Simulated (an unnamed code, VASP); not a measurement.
# MnCuO2 (Crednerite) in two plane-wave programs

One calculation is typed for both programs; each brings its own data sets. How far apart do they land? The cell is taken from a series of runs on this material, whose earlier steps may have relaxed, scaled, displaced or heated it; both programs get it as it stands.

Method: plane waves, with VASP 6.6.1 beside it; PBE0, in the unnamed code.

### 1. The starting structure

It takes space group C2/m (No. 12, monoclinic). The conventional cell has a = 5.530 Å, b = 2.884 Å, c = 5.898 Å, α = 90.00°, β = 104.60°, γ = 90.00°. Nearest to Mn lie 6 O at 1.79 to 2.24 Å. Nearest to Cu lie 2 O at 2.04 Å. Nearest to O lie 3 Mn at 1.79 to 2.24 Å and 1 Cu at 2.04 Å. Farther neighbours and most contacts between anions are not listed.

### 2. The unnamed code: single point, PBE0

The unnamed code runs on its default PAW (the set named soft_2) files.

With cell and atoms fixed, the geometry can't cause a difference; cores, projectors, grids and the points listed under the comparison can.

input.yaml reads:

```yaml
crystal:
  lattice:
    - [-2.765, 1.442, 0.0]
    - [-2.765, -4.326, 0.0]
    - [-1.486705075, 0.0, 5.707548688]
  atoms:
    - { symbol: Mn, position: [0.5, 0.5, 0.0], spin: 4.5 }
    - { symbol: Mn, position: [0.0, 0.0, 0.0], spin: -4.5 }
    - { symbol: Cu, position: [0.75, 0.25, 0.5] }
    - { symbol: Cu, position: [0.25, 0.75, 0.5] }
    - { symbol: O, position: [0.876, 0.292, 0.143] }
    - { symbol: O, position: [0.376, 0.792, 0.143] }
    - { symbol: O, position: [0.624, 0.208, 0.857] }
    - { symbol: O, position: [0.124, 0.708, 0.857] }
magnetization:
  spin_polarized: true
kpoints:
  mp_grid: { grid: [6, 4, 3] }
hamiltonian:
  xc: pbe0
scf:
  occupations: { method: fermi_dirac, width: 0.05 }
output:
  eigenvalues: true
```

Command:

```sh
dft run input.yaml --threads 4 --pin off --max-ram 8192MiB --backend cpu --events-out ev --progress --plain --runs-dir out
```

Numbers of over 12 decimals in the logs are rounded to 6 here.

What it wrote:

```text
Engine: dft, aarch64-unknown-linux-gnu
Pseudopotentials: kind: paw
Pseudopotential: Mn, paw, valence charge 15, recommended cutoff 420 eV (normal), Mn.paw
Pseudopotential: Cu, paw, valence charge 19, recommended cutoff 420 eV (normal), Cu.paw
Pseudopotential: O, paw, valence charge 6, recommended cutoff 420 eV (normal), O.paw
Functional definition: PBE0
  parameter a = 0.25
  parameter kappa = 0.804
  parameter beta = 0.066725
  exchange = (1 - a)*pbe_x(kappa = kappa, mu = beta*pi^2/3) + a*exact_x
  correlation = pbe_c(beta = beta)
Crystal: 8 atoms, lattice volume = 91.027 Å³
Basis set: ecut = 420 eV, 1771 PW (Γ)
Bands: 61, of which v1, the nominal top of the filled ones, is band 46 counted from 1 (45 counted from 0)
Symmetry: 2 space group operations
Space group: P-1 (ITA 2), of the structure as read, at distance tolerance 4.5e-5 Å
Magnetic group: BNS 2.7 (UNI 7), of the structure as read, at distance tolerance 4.5e-5 Å
k-points: 38 of 72
Non-local potential: Mn, projectors of the file, l = 0: 3, l = 1: 2, l = 2: 3, l = 3: 1
Non-local potential: Cu, projectors of the file, l = 0: 3, l = 1: 2, l = 2: 3, l = 3: 1
Non-local potential: O, projectors of the file, l = 0: 2, l = 1: 2, l = 2: 1
PAW form: soft (Blöchl's): semilocal exchange-correlation on the pseudo side does not see the compensation charge
PAW frozen core: Mn, regenerated for the run's functional, and the local potential with it (the file was generated under x = pbe(κ = 0.804, μ = 0.219515), c = pbe(β = 0.066725))
PAW frozen core: Cu, regenerated for the run's functional, and the local potential with it (the file was generated under x = pbe(κ = 0.804, μ = 0.219515), c = pbe(β = 0.066725))
PAW frozen core: O, regenerated for the run's functional, and the local potential with it (the file was generated under x = pbe(κ = 0.804, μ = 0.219515), c = pbe(β = 0.066725))
PAW one-centre angular grid: Mn, 590 points (default); XC on 64 Gauss nodes
PAW one-centre angular grid: Cu, 590 points (default); XC on 64 Gauss nodes
PAW one-centre angular grid: O, 110 points (default); XC on 64 Gauss nodes
Initial density: superposition of atomic densities (chi_scale 0.1, normalization cell, long waves kept (reshape's long-wave potential 0.39 eV rms))
Starting moments: Σ|m| = 9 μB on 2 of 8 sites
Starting magnetic order: antiferromagnet; a translation exchanges its spin sublattices: spin-degenerate at every k-point
Initial wavefunctions: pseudopotential atomic-orbital guess
Functional: x = pbe(κ = 0.804, μ = 0.219515), c = pbe(β = 0.066725), warm-up for x = 0.75 pbe(κ = 0.804, μ = 0.219515) + 0.25 exact, c = pbe(β = 0.066725)
the translation (0.5, 0.5, 0) carries every atom to within crystal.symmetry.tolerance of an atom of its element with the starting moment reversed, but both spin channels are solved: under a hybrid functional one channel is solved only on norm-conserving pseudopotentials (hamiltonian.pseudopotentials.kind)
iter 1 solved again at ethr=2.14e-2 eV; its pass at ethr=1.00e-1 eV (dr2=1.97e1 eV) is discarded
SCF iter   1: F=—  HF=-23316.133422 eV  |F-HF|=—  |Δ(HF+E_count)|=         —  Δρ=9.57e-2 (↑9.57e-2 ↓9.57e-2)  dr2=1.96e1  dr2_m=2.75e0  M=-0.000 μB ∫|m|=6.637 μB  β_m=0.30  ethr=2.14e-2  ⟨swp⟩=2.2  Hψ=22898  notcnv=0
preconditioner: auto → none  [insulator: Δε(μ)=0.121 eV  Ē_g=10.937 eV  σ=0.050 eV  W_gap=0.53  n_scr=34 (ndim 8)  ℏωp=30.1 eV  f_vac=0.002  D(μ)=0.43/eV (n_scr^D=0)]
SCF iter   2: F=—  HF=-23316.838769 eV  |F-HF|=—  |Δ(HF+E_count)|=   7.05e-1  Δρ=1.14e-1 (↑1.14e-1 ↓1.14e-1)  dr2=3.40e1  dr2_m=4.47e0  M=-0.000 μB ∫|m|=6.138 μB  β_m=0.30  ethr=2.13e-2  ⟨swp⟩=4.5  Hψ=11303  notcnv=0  defer=11
preconditioner: auto → Kerker (q_TF=auto, 2.733 Å⁻¹)  [metal: Δε(μ)=0.007 eV  Ē_g=11.763 eV  σ=0.050 eV  W_gap=0.03  n_scr=34 (ndim 8)  ℏωp=30.1 eV  f_vac=0.008  D(μ)=5.29/eV (n_scr^D=50)]
spin=Collinear: Kerker preconditioning applied to the charge; magnetization (m = ρ↑ − ρ↓) channel mixes plain (no charge-response kernel on spin).
iter 3 solved again at ethr=7.93e-4 eV; its pass at ethr=2.13e-2 eV (dr2=7.29e-1 eV) is discarded
SCF iter   3: F=—  HF=-23314.526408 eV  |F-HF|=—  |Δ(HF+E_count)|=    2.31e0  Δρ=3.08e-2 (↑3.08e-2 ↓3.08e-2)  dr2=8.22e-1  dr2_m=3.78e-1  M=0.000 μB ∫|m|=7.013 μB  β_m=0.30  ethr=7.93e-4  ⟨swp⟩=4.7  Hψ=20326  notcnv=0  defer=21
SCF iter   4: F=—  HF=-23314.686025 eV  |F-HF|=—  |Δ(HF+E_count)|=   1.60e-1  Δρ=2.10e-2 (↑2.10e-2 ↓2.10e-2)  dr2=3.08e-1  dr2_m=2.20e-1  M=-0.000 μB ∫|m|=7.005 μB  β_m=0.30  ethr=7.93e-4  ⟨swp⟩=2.2  Hψ=9291  notcnv=0  defer=7
SCF iter   5: F=—  HF=-23314.863777 eV  |F-HF|=—  |Δ(HF+E_count)|=   1.78e-1  Δρ=1.60e-2 (↑1.60e-2 ↓1.60e-2)  dr2=3.91e-1  dr2_m=1.45e-1  M=0.000 μB ∫|m|=6.957 μB  β_m=0.30  ethr=3.35e-4  ⟨swp⟩=4.5  Hψ=13003  notcnv=0  defer=24
[...]
SCF iter   4: F=-23312.578165 eV  HF=-23312.578967 eV  |F-HF|=8.02e-4  |Δ(HF+E_count)|=   2.38e-2  Δρ=1.39e-3 (↑1.39e-3 ↓1.39e-3)  dr2=1.72e-3  dr2_m=1.26e-3  M=0.000 μB ∫|m|=7.742 μB  ethr=3.72e-8  ⟨swp⟩=5.0  Hψ=18067  notcnv=0
SCF 3 stopped early in 4 iterations: F = -23312.578165 eV  dr2 = 1.72e-3
  greatest PAW one-centre occupation: 1.003 electrons in one spin orbital (limit 2), on the Mn atom at site 0 (counted from 0), in its partial waves of l = 1
hybrid outer 2: dexx = +3.048e-2 eV, tail = 1.51e-2 eV, Δε = 7.34e-1 eV (about 1.80e-1 eV left of the loop's levels)
Frozen-core exchange: fock
SCF iter   1: F=—  HF=-23312.573085 eV  |F-HF|=—  |Δ(HF+E_count)|=         —  Δρ=4.43e-4 (↑4.43e-4 ↓4.12e-4)  dr2=5.58e-4  dr2_m=8.00e-5  M=0.000 μB ∫|m|=7.752 μB  β_m=0.30  ethr=4.48e-5  ⟨swp⟩=3.4  Hψ=9395  notcnv=0
preconditioner: auto → none  [insulator: Δε(μ)=2.869 eV  Ē_g=14.642 eV  σ=0.050 eV  W_gap=1.00  n_scr=34 (ndim 8)  ℏωp=30.1 eV  f_vac=0.047  D(μ)=0.00/eV (n_scr^D=0)]
iter 2 solved again at ethr=9.75e-9 eV; its pass at ethr=2.38e-7 eV (dr2=8.97e-6 eV) is discarded
[...]
SCF iter   8: F=—  HF=-23312.580710 eV  |F-HF|=—  |Δ(HF+E_count)|=   4.40e-8  Δρ=7.33e-6 (↑6.82e-6 ↓7.33e-6)  dr2=2.16e-6  dr2_m=1.14e-8  M=0.000 μB ∫|m|=7.757 μB  β_m=0.48  ethr=2.04e-10  ⟨swp⟩=3.4  Hψ=10757  notcnv=0
Mixer restart at iter 8: flushing history
SCF iter   9: F=—  HF=-23312.580716 eV  |F-HF|=—  |Δ(HF+E_count)|=   6.51e-6  Δρ=2.52e-5 (↑2.47e-5 ↓2.52e-5)  dr2=8.03e-7  dr2_m=3.47e-7  M=0.000 μB ∫|m|=7.757 μB  β_m=0.48  ethr=1.09e-10  ⟨swp⟩=4.8  Hψ=14141  notcnv=0  defer=23
SCF iter  10: F=—  HF=-23312.580718 eV  |F-HF|=—  |Δ(HF+E_count)|=   1.50e-6  Δρ=2.63e-5 (↑2.63e-5 ↓2.23e-5)  dr2=3.34e-7  dr2_m=3.40e-7  M=0.000 μB ∫|m|=7.757 μB  β_m=0.74  ethr=1.09e-10  ⟨swp⟩=4.8  Hψ=13557  notcnv=0  defer=24
SCF iter  11: F=—  HF=-23312.580718 eV  |F-HF|=—  |Δ(HF+E_count)|=   5.13e-7  Δρ=1.48e-5 (↑1.48e-5 ↓1.46e-5)  dr2=2.14e-7  dr2_m=1.09e-7  M=0.000 μB ∫|m|=7.757 μB  β_m=0.87  ethr=1.09e-10  ⟨swp⟩=4.6  Hψ=13022  notcnv=0  defer=35
SCF iter  12: F=—  HF=-23312.580718 eV  |F-HF|=—  |Δ(HF+E_count)|=   2.49e-7  Δρ=1.10e-5 (↑1.07e-5 ↓1.10e-5)  dr2=2.80e-7  dr2_m=2.96e-9  M=0.000 μB ∫|m|=7.757 μB  β_m=0.71  ethr=1.09e-10  ⟨swp⟩=4.6  Hψ=13774  notcnv=0  defer=31
SCF iter  13: F=-23312.580718 eV  HF=-23312.580718 eV  |F-HF|=5.27e-8  |Δ(HF+E_count)|=   6.29e-8  Δρ=4.41e-6 (↑2.96e-6 ↓4.41e-6)  dr2=5.58e-8  dr2_m=1.32e-9  M=0.000 μB ∫|m|=7.757 μB  ethr=1.09e-10  ⟨swp⟩=4.5  Hψ=11225  notcnv=0  defer=25
SCF 4 converged in 13 iterations: F = -23312.580718 eV  dr2 = 5.58e-8
hybrid outer 3: dexx = +3.940e-4 eV, tail = 1.09e-6 eV, magnetization grown 1.0291 times (not accepted), Δε = 3.64e-2 eV (about 1.02e-3 eV left of the loop's levels)
Frozen-core exchange: fock
SCF iter   1: F=—  HF=-23312.580719 eV  |F-HF|=—  |Δ(HF+E_count)|=         —  Δρ=8.33e-6 (↑4.54e-6 ↓8.33e-6)  dr2=1.25e-7  dr2_m=8.39e-9  M=0.000 μB ∫|m|=7.757 μB  β_m=0.30  ethr=5.93e-9  ⟨swp⟩=8.6  Hψ=10869  notcnv=0
preconditioner: auto → none  [insulator: Δε(μ)=2.885 eV  Ē_g=14.646 eV  σ=0.050 eV  W_gap=1.00  n_scr=34 (ndim 8)  ℏωp=30.1 eV  f_vac=0.047  D(μ)=0.00/eV (n_scr^D=0)]
iter 2 solved again at ethr=7.55e-12 eV; its pass at ethr=1.28e-10 eV (dr2=6.94e-9 eV) is discarded
SCF iter   2: F=-23312.580719 eV  HF=-23312.580719 eV  |F-HF|=1.94e-9  |Δ(HF+E_count)|=   1.31e-8  Δρ=3.98e-6 (↑3.98e-6 ↓3.24e-6)  dr2=1.03e-8  dr2_m=6.09e-9  M=0.000 μB ∫|m|=7.757 μB  ethr=7.55e-12  ⟨swp⟩=3.2  Hψ=19670  notcnv=0  defer=31
SCF 5 converged in 2 iterations: F = -23312.580719 eV  dr2 = 1.03e-8
hybrid outer 4: dexx = +3.686e-8 eV, tail = 5.12e-8 eV, Δε = 5.12e-4 eV (about 1.64e-4 eV left of the loop's levels)
this state was not tested for a lower state beside it, because the functional holds exact exchange (a hybrid, or Hartree-Fock), whose exchange loop this test does not read (fock_operator); the stability check (scf.self_checks: high) cannot read this state: a pseudopotential is PAW: the check reads norm-conserving sets alone
hybrid SCF converged: 4 outer / 28 inner (+22 warm-up), last move |dexx| = 3.69e-8 eV, tail = 5.12e-8 eV
Magnetization: 0.0000 μB (46.0000 up, 46.0000 down)
Absolute magnetization: 7.7686 μB (∫|ρ↑−ρ↓|, with the PAW one-centre terms)
Spin contamination: 3.9475 ħ² per cell (⟨S²⟩ above its minimum at these occupations)
Per-site moments (μB) at R_I (Å): [(3.070316, 0.738364), (-3.070316, 0.738364), (1.523175479504206e-6, 0.840952), (1.5231754796991414e-6, 0.840952), (0.041119, 0.738364), (-0.041118, 0.738364), (-0.041118, 0.738364), (0.041119, 0.738364)]
Free energy (F): -23312.580719 eV
Frozen-core exchange: fock
Harris-Foulkes:  -23312.580719 eV  (|F-HF|=1.94e-9)
Internal energy: -23312.580719 eV  (E = F + TS)
E sigma→0 (E₀):  -23312.580719 eV
Fermi energy:    11.166446 eV
--- Per-component energies (eV) ---
  E_band       = -1778.077368
  E_kinetic    = 1915.367282
  E_local      = -15451.917832  (includes V_loc(G=0)·N_el)
  E_nonlocal   = 1497.085317
  E_hartree    = 6587.113662
  E_xc         = -537.244436
  E_vxc        = -687.686367  (∫ρ·V_xc dr)
  E_exx        = -467.079153  (= α·E_x^exact, valence–valence)
  E_paw        = -6281.870697  (= ΣΔE_a)
  E_vpaw       = -1291.005044  (= ΣTr[D̂ρ^β])
  E_aug_tail   = 0.010500  (compensation charges beyond the density's cutoff)
  E_ewald      = -10573.077332
  E_core_change = -0.968029  (= ΣΔE_core)
  E_smearing   = -0.000000  (= −TS)
  E_closure    = -0.000000  (closes the sum)
  Σ components = -23312.580719   (vs F -23312.580719, Δ=0.00e0)
--- Band table (eV; the first three rows and the last of 76) ---
  k-point 0 ↑: bands = [... 42 lower, 7.3044, 7.6119, 8.6964, 9.3265, 12.5913, 13.6255, 14.9479, 15.2363, ... 11 higher]
  k-point 1 ↑: bands = [... 42 lower, 7.4695, 7.9662, 8.6749, 9.3696, 13.4770, 13.9399, 14.8620, 14.9669, ... 11 higher]
  k-point 2 ↑: bands = [... 42 lower, 7.3126, 8.0139, 8.2145, 9.5374, 12.7662, 13.3803, 14.9790, 15.0670, ... 11 higher]
  k-point 37 ↓: bands = [... 42 lower, 7.6250, 8.6474, 8.7594, 9.0150, 13.4863, 13.9995, 14.8972, 15.2945, ... 11 higher]
```

The job ended after 3.3 min (4 threads of Arm Neoverse V1, shared host; peak memory 3.3 GiB).

(Part 1 of 2 ends here.)

[Lines on the potential files, build, host, timing and source positions are cut from VASP's logs without a mark.]

[Logs are printed without paths, hosts, clocks, repeated set-up lines and the standing remarks that a program may print on its own settings, such as how far it seeks lower states.]

[Hosts, paths, dates, database ids (printed as entryN), source tags and the programs' standing remarks are cut or masked in the printed files.]

[VASP runs that did not converge can be left out without a line of their own.]
